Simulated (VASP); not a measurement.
# YAu (Pm-3m) in VASP: a series of runs

The runs below take YAu through single point, with PBEsol.

Program: VASP 6.6.1. These are calculated values, not measurements. Logs are shortened: lines on timing, memory, paths and dates and some standing lists are left out, and cuts for length are marked.

## 1. The structure

Symmetry: Pm-3m, No. 221, cubic system. The conventional cell has a = 3.606 Å, b = 3.606 Å, c = 3.606 Å, α = 90.00°, β = 90.00°, γ = 90.00°. Around Y (site symmetry m-3m) lie 8 Au at 3.12 Å. Around Au (site symmetry m-3m) lie 8 Y at 3.12 Å.

## 2. Single point, PBEsol

The input, INCAR:

```
SYSTEM = YAu
ALGO     = Normal         ! electronic algorithm
EDIFF    = 1E-7           ! SCF threshold, eV
ENCUT    = 520            ! plane-wave cutoff, eV
GGA      = PS             ! functional
ISIF     = 2              ! what is computed and relaxed
ISMEAR   = 0              ! smearing method
LASPH    = .TRUE.         ! aspherical terms in the spheres
LCHARG   = .FALSE.        ! write CHGCAR
LREAL    = .FALSE.        ! projectors in reciprocal space
LWAVE    = .FALSE.        ! write WAVECAR
NBANDS   = 18             ! bands
NELM     = 60             ! most SCF steps
PREC     = Accurate       ! precision mode
SIGMA    = 0.1            ! smearing width, eV
```

The input, KPOINTS:

```
k-points
0
G
  8 8 8
  0 0 0
```

The input, POSCAR:

```
YAu
1.0
    3.6058343182      0.0000000000      0.0000000000
    0.0000000000      3.6058343182      0.0000000000
    0.0000000000      0.0000000000      3.6058343182
Y Au
1 1
Direct
    0.5000000000      0.5000000000      0.5000000000
    0.0000000000      0.0000000000      0.0000000000
```

Potentials or basis: VASP PAW PBE potentials, release 64 (Y_sv, Au).

Run with:

```
cat potpaw_PBE.64/Y_sv/POTCAR potpaw_PBE.64/Au/POTCAR > POTCAR
mpirun -np 1 vasp_std > vasp.out
```

OUTCAR:

```text
SYSTEM = YAu
   EDIFF = 1E-7
   ENCUT = 520
   GGA = PS
   ISIF = 2
   ISMEAR = 0
   LASPH = .TRUE.
   LREAL = .FALSE.
   NELM = 60
   PREC = Accurate

 ion  position               nearest neighbor table
   1  0.500  0.500  0.500-   2 3.12   2 3.12   2 3.12   2 3.12   2 3.12   2 3.12   2 3.12   2 3.12

   2  0.000  0.000  0.000-   1 3.12   1 3.12   1 3.12   1 3.12   1 3.12   1 3.12   1 3.12   1 3.12

  LATTYP: Found a simple cubic cell.
 ALAT       =     3.6058343182

  Lattice vectors:

 A1 = (   3.6058343182,   0.0000000000,   0.0000000000)
 A2 = (   0.0000000000,   3.6058343182,   0.0000000000)
 A3 = (   0.0000000000,   0.0000000000,   3.6058343182)

Analysis of symmetry for initial positions (statically):
=====================================================================
 Subroutine PRICEL returns:
 Original cell was already a primitive cell.

 Routine SETGRP: Setting up the symmetry group for a
 simple cubic supercell.

 Subroutine GETGRP returns: Found 48 space group operations
 (whereof 48 operations were pure point group operations)
 out of a pool of 48 trial point group operations.

The static configuration has the point symmetry O_h .

Analysis of symmetry for dynamics (positions and initial velocities):
=====================================================================
 Subroutine PRICEL returns:
 Original cell was already a primitive cell.

 Routine SETGRP: Setting up the symmetry group for a
 simple cubic supercell.

 Subroutine GETGRP returns: Found 48 space group operations
 (whereof 48 operations were pure point group operations)
 out of a pool of 48 trial point group operations.

The dynamic configuration has the point symmetry O_h .

 Subroutine INISYM returns: Found 48 space group operations
 (whereof 48 operations are pure point group operations),
 and found     1 'primitive' translations

----------------------------------------------------------------------------------------

                                     Primitive cell

  volume of cell :      46.8832

  direct lattice vectors                    reciprocal lattice vectors
     3.605834318  0.000000000  0.000000000     0.277328327  0.000000000  0.000000000
     0.000000000  3.605834318  0.000000000     0.000000000  0.277328327  0.000000000
     0.000000000  0.000000000  3.605834318     0.000000000  0.000000000  0.277328327

  length of vectors
     3.605834318  3.605834318  3.605834318     0.277328327  0.277328327  0.277328327

  position of ions in fractional coordinates (direct lattice)
     0.500000000  0.500000000  0.500000000
     0.000000000  0.000000000  0.000000000

  ion indices of the primitive-cell ions
   primitive index   ion index
                 1           1
                 2           2

----------------------------------------------------------------------------------------

 KPOINTS: k-points

Automatic generation of k-mesh.
 Grid dimensions read from file:
 generate k-points for:    8    8    8

 Generating k-lattice:

  Cartesian coordinates                     Fractional coordinates (reciprocal lattice)
     0.034666041  0.000000000  0.000000000     0.125000000  0.000000000  0.000000000
     0.000000000  0.034666041  0.000000000     0.000000000  0.125000000  0.000000000
     0.000000000  0.000000000  0.034666041     0.000000000  0.000000000  0.125000000

  Length of vectors
     0.034666041  0.034666041  0.034666041

  Shift w.r.t. Gamma in fractional coordinates (k-lattice)
     0.000000000  0.000000000  0.000000000

 Subroutine IBZKPT returns following result:
 ===========================================

 Found     35 irreducible k-points:

 Following reciprocal coordinates:
            Coordinates               Weight
  0.000000  0.000000  0.000000      1.000000
  0.125000  0.000000  0.000000      6.000000
  0.250000  0.000000  0.000000      6.000000
  0.375000  0.000000  0.000000      6.000000
  0.500000  0.000000  0.000000      3.000000
  0.125000  0.125000  0.000000     12.000000
[... 16 lines left out ...]
  0.375000  0.375000  0.125000     24.000000
  0.500000  0.375000  0.125000     24.000000
 [... further k-points ...]
   k-points           NKPTS =     35   k-points in BZ     NKDIM =     35   number of bands    NBANDS=     18
   number of dos      NEDOS =    301   number of ions     NIONS =      2
   total plane-waves  NPLWV =  21952
   dimension x,y,z NGX =    28 NGY =   28 NGZ =   28
   dimension x,y,z NGXF=    56 NGYF=   56 NGZF=   56
   ions per type =               1   1
   NGX,Y,Z   is equivalent  to a cutoff of  12.91, 12.91, 12.91 a.u.
   NGXF,Y,Z  is equivalent  to a cutoff of  25.82, 25.82, 25.82 a.u.
 SYSTEM =  YAu
   PREC   = accura    normal or accurate (medium, high low for compatibility)
   ISTART =      0    job   : 0-new  1-cont  2-samecut
   ICHARG =      2    charge: 1-file 2-atom 10-const
   ISPIN  =      1    spin polarized calculation?
   LNONCOLLINEAR =      F non collinear calculations
   LSORBIT =      F    spin-orbit coupling
   LASPH  =      T    aspherical Exc in radial PAW
   ENCUT  =  520.0 eV  38.22 Ry    6.18 a.u.   6.70  6.70  6.70*2*pi/ulx,y,z
   NELM   =     60;   NELMIN=  2; NELMDL= -5     # of ELM steps
   EDIFF  = 0.1E-06   stopping-criterion for ELM
   LREAL  =      F    real-space projection
   EDIFFG = 0.1E-05   stopping-criterion for IOM
   NSW    =      0    number of steps for IOM
   IBRION =     -1    ionic relax: 0-MD 1-quasi-New 2-CG
   NFREE  =      0    steps in history (QN), initial steepest desc. (CG)
   ISIF   =      2    stress and relaxation
   ISYM   =      2    0-nonsym 1-usesym 2-fastsym
   POTIM  = 0.5000    time-step for ionic-motion
   TEBEG  =    0.0;   TEEND  =   0.0 temperature during run
   PSTRESS=    0.0 pullay stress
   NELECT =      22.0000    total number of electrons
   NUPDOWN=      -1.0000    fix difference up-down
   EMIN   =  10.00;   EMAX   =-10.00  energy-range for DOS
   EFERMI =   0.00;   METHOD = LEGACY
   ISMEAR =     0;   SIGMA  =   0.10  broadening in eV -4-tet -1-fermi 0-gaus
   EFERMI_NEDOS =   21; number of points for ismear=-14 and -15
   IALGO  =     38    algorithm
   IMIX   =      4    mixing-type and parameters
     AMIX     =   0.40;   BMIX     =  1.00
     AMIX_MAG =   1.60;   BMIX_MAG =  1.00
  volume/ion in A,a.u.               =      23.44       158.19
  Fermi-wavevector in a.u.,A,eV,Ry     =   1.272165  2.404042 22.019705  1.618403
  Thomas-Fermi vector in A             =   2.405058
   LORBIT       =      0    0 simple, 1 ext, 2 COOP (PROOUT), +10 PAW based schemes
   GGA     = PS    functional components
   LHFCALC =     F    Hartree Fock is set to
   AEXX    =    0.0000 exact exchange contribution
   IVDW    =     0    specifies the selected vdW correction
   LEPSILON=     F    determine dielectric tensor
   LRPA    =     F    only Hartree local field effects (RPA)
 non-spin polarized calculation
 Gauss-broadening in eV      SIGMA  =   0.10
  energy-cutoff  :      520.00
  volume of cell :       46.88
 maximum number of plane-waves:      1328
 NGX is ok and might be reduce to    28
   NGX = 13   NGY = 13   NGZ = 13

 number of electron      21.9999995 magnetization

 Free energy of the ion-electron system (eV)
  ---------------------------------------------------
  ext. energy  EPLUGINS =         0.00000000
  ---------------------------------------------------
  free energy    TOTEN  =       -12.45923511 eV

  energy without entropy =      -12.44913851  energy(sigma->0) =      -12.45418681

 E-fermi :   5.9710     XC(G=0): -11.0241

 val. band max:        5.8864509743   @ k =   0.5000   0.0000   0.0000
 cond. band min:       6.0025088459   @ k =   0.5000   0.2500   0.2500
 fundamental gap:      0.1160578716
 Fermi energy:         5.9709870275

 k-point     1 :       0.0000    0.0000    0.0000
  band No.  band energies     occupation
      1     -37.1806      2.00000
      2     -17.0474      2.00000
      3     -17.0474      2.00000
      4     -17.0474      2.00000
      5      -1.5733      2.00000
      6       0.3709      2.00000
[... 10 lines left out ...]
     17      11.3718      0.00000
     18      11.3718      0.00000

 k-point     2 :       0.1250    0.0000    0.0000
  band No.  band energies     occupation
      1     -37.1775      2.00000
      2     -17.0957      2.00000
      3     -17.0443      2.00000
      4     -17.0443      2.00000
      5      -1.3272      2.00000
      6       0.4261      2.00000
[... 10 lines left out ...]
     17      12.5708      0.00000
     18      12.5708      0.00000

 k-point     3 :       0.2500    0.0000    0.0000
  band No.  band energies     occupation
      1     -37.1698      2.00000
      2     -17.2101      2.00000
      3     -17.0369      2.00000
      4     -17.0369      2.00000
      5      -0.6500      2.00000
      6       0.5673      2.00000
[... 10 lines left out ...]
     17      14.3873      0.00000
     18      14.3873      0.00000

 k-point     4 :       0.3750    0.0000    0.0000
  band No.  band energies     occupation
      1     -37.1621      2.00000
      2     -17.3216      2.00000
      3     -17.0294      2.00000
      4     -17.0294      2.00000
      5       0.1622      2.00000
      6       0.7216      2.00000
[... 375 lines left out ...]
      4     -17.0531      2.00000
      5       0.5924      2.00000
      6       0.6975      2.00000
[... 10 lines left out ...]
     17      12.9422      0.00000
     18      14.6473      0.00000

 k-point    23 :       0.3750    0.3750    0.1250
  band No.  band energies     occupation
      1     -37.1421      2.00000
      2     -17.2755      2.00000
      3     -17.2675      2.00000
      4     -17.0465      2.00000
      5       0.4384      2.00000
      6       0.6010      2.00000
[... 10 lines left out ...]
     17      11.9274      0.00000
     18      14.2167      0.00000

 k-point    24 :       0.5000    0.3750    0.1250
  band No.  band energies     occupation
      1     -37.1391      2.00000
      2     -17.3125      2.00000
      3     -17.2642      2.00000
      4     -17.0420      2.00000
      5       0.4482      2.00000
      6       0.4842      2.00000
[... 10 lines left out ...]
     17      11.7762      0.00000
     18      13.7661      0.00000

 [... further k-points ...]

------------------------ aborting loop because EDIFF is reached ----------------------------------------

  FORCE on cell =-STRESS in cart. coord.  units (eV):
  Direction    XX          YY          ZZ          XY          YZ          ZX
  --------------------------------------------------------------------------------------
  -------------------------------------------------------------------------------------
  Total       -1.2821471     -1.2821471     -1.2821471      0.0000000     -0.0000000     -0.0000000
  in kB      -43.8158408    -43.8158408    -43.8158408      0.0000000     -0.0000000     -0.0000000
  external PRESSURE =     -43.8158408 kB  Pullay stress =       0.0000000 kB

 VOLUME and BASIS-vectors are now :
 -----------------------------------------------------------------------------
  energy-cutoff  :      520.00
  volume of cell :       46.88
      direct lattice vectors                 reciprocal lattice vectors
     3.605834318  0.000000000  0.000000000     0.277328327  0.000000000  0.000000000
     0.000000000  3.605834318  0.000000000     0.000000000  0.277328327  0.000000000
     0.000000000  0.000000000  3.605834318     0.000000000  0.000000000  0.277328327

 POSITION                                       TOTAL-FORCE (eV/Angst)
 -----------------------------------------------------------------------------------
      1.80292      1.80292      1.80292         0.000000      0.000000      0.000000
      0.00000      0.00000      0.00000         0.000000      0.000000      0.000000
 -----------------------------------------------------------------------------------
    total drift:                               -0.000000      0.000000      0.000000

  FREE ENERGIE OF THE ION-ELECTRON SYSTEM (eV)
  ---------------------------------------------------
  free  energy   TOTEN  =       -12.4592351085 eV

  energy  without entropy=      -12.4491385071  energy(sigma->0) =      -12.45418681
```

It took 13 s on 1 thread of Intel Xeon 6975P-C (Granite Rapids), shared host; peak memory 0.18 GiB.

What came out:

| Property | Result |
| --- | --- |
| Free energy | -12.4592 eV |
| Pressure | -4.4 GPa |
| Band gap on the k mesh | none (metal or under the smearing width) |

Levels at points of the mesh, in eV from the Fermi level:
| k point | band 9 | band 10 | band 11 | band 12 | band 13 | band 14 |
| --- | --- | --- | --- | --- | --- | --- |
| (0.00, 0.00, 0.00) | -4.46 | -4.46 | 0.75 | 0.75 | 4.19 | 4.19 |
| (0.50, 0.00, 0.00) | -4.31 | -3.41 | -3.08 | -0.08 | 1.24 | 1.24 |
| (0.50, 0.50, 0.00) | -3.80 | -2.87 | 0.06 | 0.06 | 1.22 | 3.49 |
| (0.50, 0.50, 0.50) | -3.77 | -1.78 | -1.78 | -1.78 | -0.24 | 5.13 |

Caveat: the PAW data sets were made with another functional, which shifts forces and pressure a little. The run has no spin-orbit coupling, so splittings on Au are missing.

## 3. Single point, PBEsol

This run uses another cell than the first one, of 23.89 Å³/atom, 1.019 times its volume.

The input, INCAR:

```
SYSTEM = YAu
ALGO = Normal
EDIFF = 1E-6
ENCUT = 520
GGA = PS
ISIF = 2
ISMEAR = 0
LASPH = .True.
LCHARG = .False.
LREAL = .False.
LWAVE = .False.
NBANDS = 18
NELM = 60
PREC = Accurate
SIGMA = 0.1
```

The input, KPOINTS:

```
k-points
0
Gamma
  8 8 8
  0 0 0
```

The input, POSCAR:

```
YAu
1.0
    3.6288020350      0.0000000000      0.0000000000
    0.0000000000      3.6288020350      0.0000000000
    0.0000000000      0.0000000000      3.6288020350
Y Au
1 1
Direct
    0.5000000000      0.5000000000      0.5000000000
    0.0000000000      0.0000000000      0.0000000000
```

Potentials or basis: VASP PAW PBE potentials, release 64 (Y_sv, Au).

Run with:

```
cat potpaw_PBE.64/Y_sv/POTCAR potpaw_PBE.64/Au/POTCAR > POTCAR
mpirun -np 1 vasp_std > vasp.out
```

It took 12 s on 1 thread of Intel Xeon 6975P-C (Granite Rapids), shared host; peak memory 0.18 GiB.

It converged, with:

| Item | Value |
| --- | --- |
| Free energy | -12.4309 eV |
| Pressure | -5.8 GPa |
| Band gap on the k mesh | none (metal or under the smearing width) |

Levels at points of the mesh, in eV from the Fermi level:
| k point | band 8 | band 9 | band 10 | band 11 | band 12 | band 13 | band 14 | band 15 |
| --- | --- | --- | --- | --- | --- | --- | --- | --- |
| (0.00, 0.00, 0.00) | -4.39 | -4.39 | -4.39 | 0.74 | 0.74 | 4.10 | 4.10 | 4.10 |
| (0.50, 0.00, 0.00) | -4.56 | -4.25 | -3.36 | -3.07 | -0.05 | 1.24 | 1.24 | 3.64 |
| (0.50, 0.50, 0.00) | -4.89 | -3.76 | -2.85 | 0.05 | 0.05 | 1.19 | 3.41 | 3.41 |
| (0.50, 0.50, 0.50) | -3.73 | -3.73 | -1.72 | -1.72 | -1.72 | -0.27 | 5.02 | 5.02 |

Caveat: the PAW data sets were made with another functional, which shifts forces and pressure a little. The run has no spin-orbit coupling, so splittings on Au are missing.
